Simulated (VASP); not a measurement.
# CaMg under changes of volume

One of the cells (31.944 Å³/atom); the others are scaled copies at fixed shape and fractional positions:

```
CELL_PARAMETERS angstrom
4.05404 0.00000 0.00000
0.00000 4.05404 0.00000
0.00000 0.00000 3.88720
ATOMIC_POSITIONS crystal
Ca 0.00000 0.00000 0.50000
Mg 0.50000 0.50000 0.00000
```

The cell comes from a database or a generator and needn't be the stable form of this composition.

| Property | Result |
| --- | --- |
| Program | VASP 6.6.1 |
| Functional | PBE |
| Potentials or basis | VASP PAW PBE potentials, release 64 (Ca_sv, Mg) |
| Cutoff | 520 eV |
| k mesh | 7 × 7 × 7 |
| Occupations | fermi-dirac, width 0.05 eV |
| Spin | no spin polarisation |

| volume (Å³/atom) | energy over the lowest point (meV/atom) | pressure (GPa) |
| --- | --- | --- |
| 29.438 | 7.86 | 1.6 |
| 30.065 | 2.73 | 1.0 |
| 30.691 | 0.00 | 0.4 |
| 31.944 | 0.88 | -0.6 |
| 32.570 | ? | ? |
| 33.196 | 8.92 | -1.4 |

Problem. What does the run at 32.570 Å³/atom give?

Solution. Energy over the lowest point 4.09 meV/atom; pressure -1.0 GPa.

Worked out: A Birch-Murnaghan fit of order 3 (a polynomial in V^(-2/3)) to the other rows has its minimum at 31.17 Å³/atom with B0 = V·E''(V) = 26 GPa and B' = 3.9 at fixed shape and positions, which overstates the stiffness. It gives 4.09 meV/atom at 32.570 Å³/atom, against the run's 4.09, and -dE/dV = -1.0 GPa, against -1.0.

Energies are extrapolated to zero smearing.

Run times: 6 timed runs behind this (PBE equation of state; inputs of 2 atoms) needed 14 to 17 s of wall time each (median 16 s), on one MPI rank of Intel Xeon Platinum 8559C (Emerald Rapids). Launch command: `mpirun -np 1 vasp_std > vasp.out`. The hosts were shared, so the times are rough.
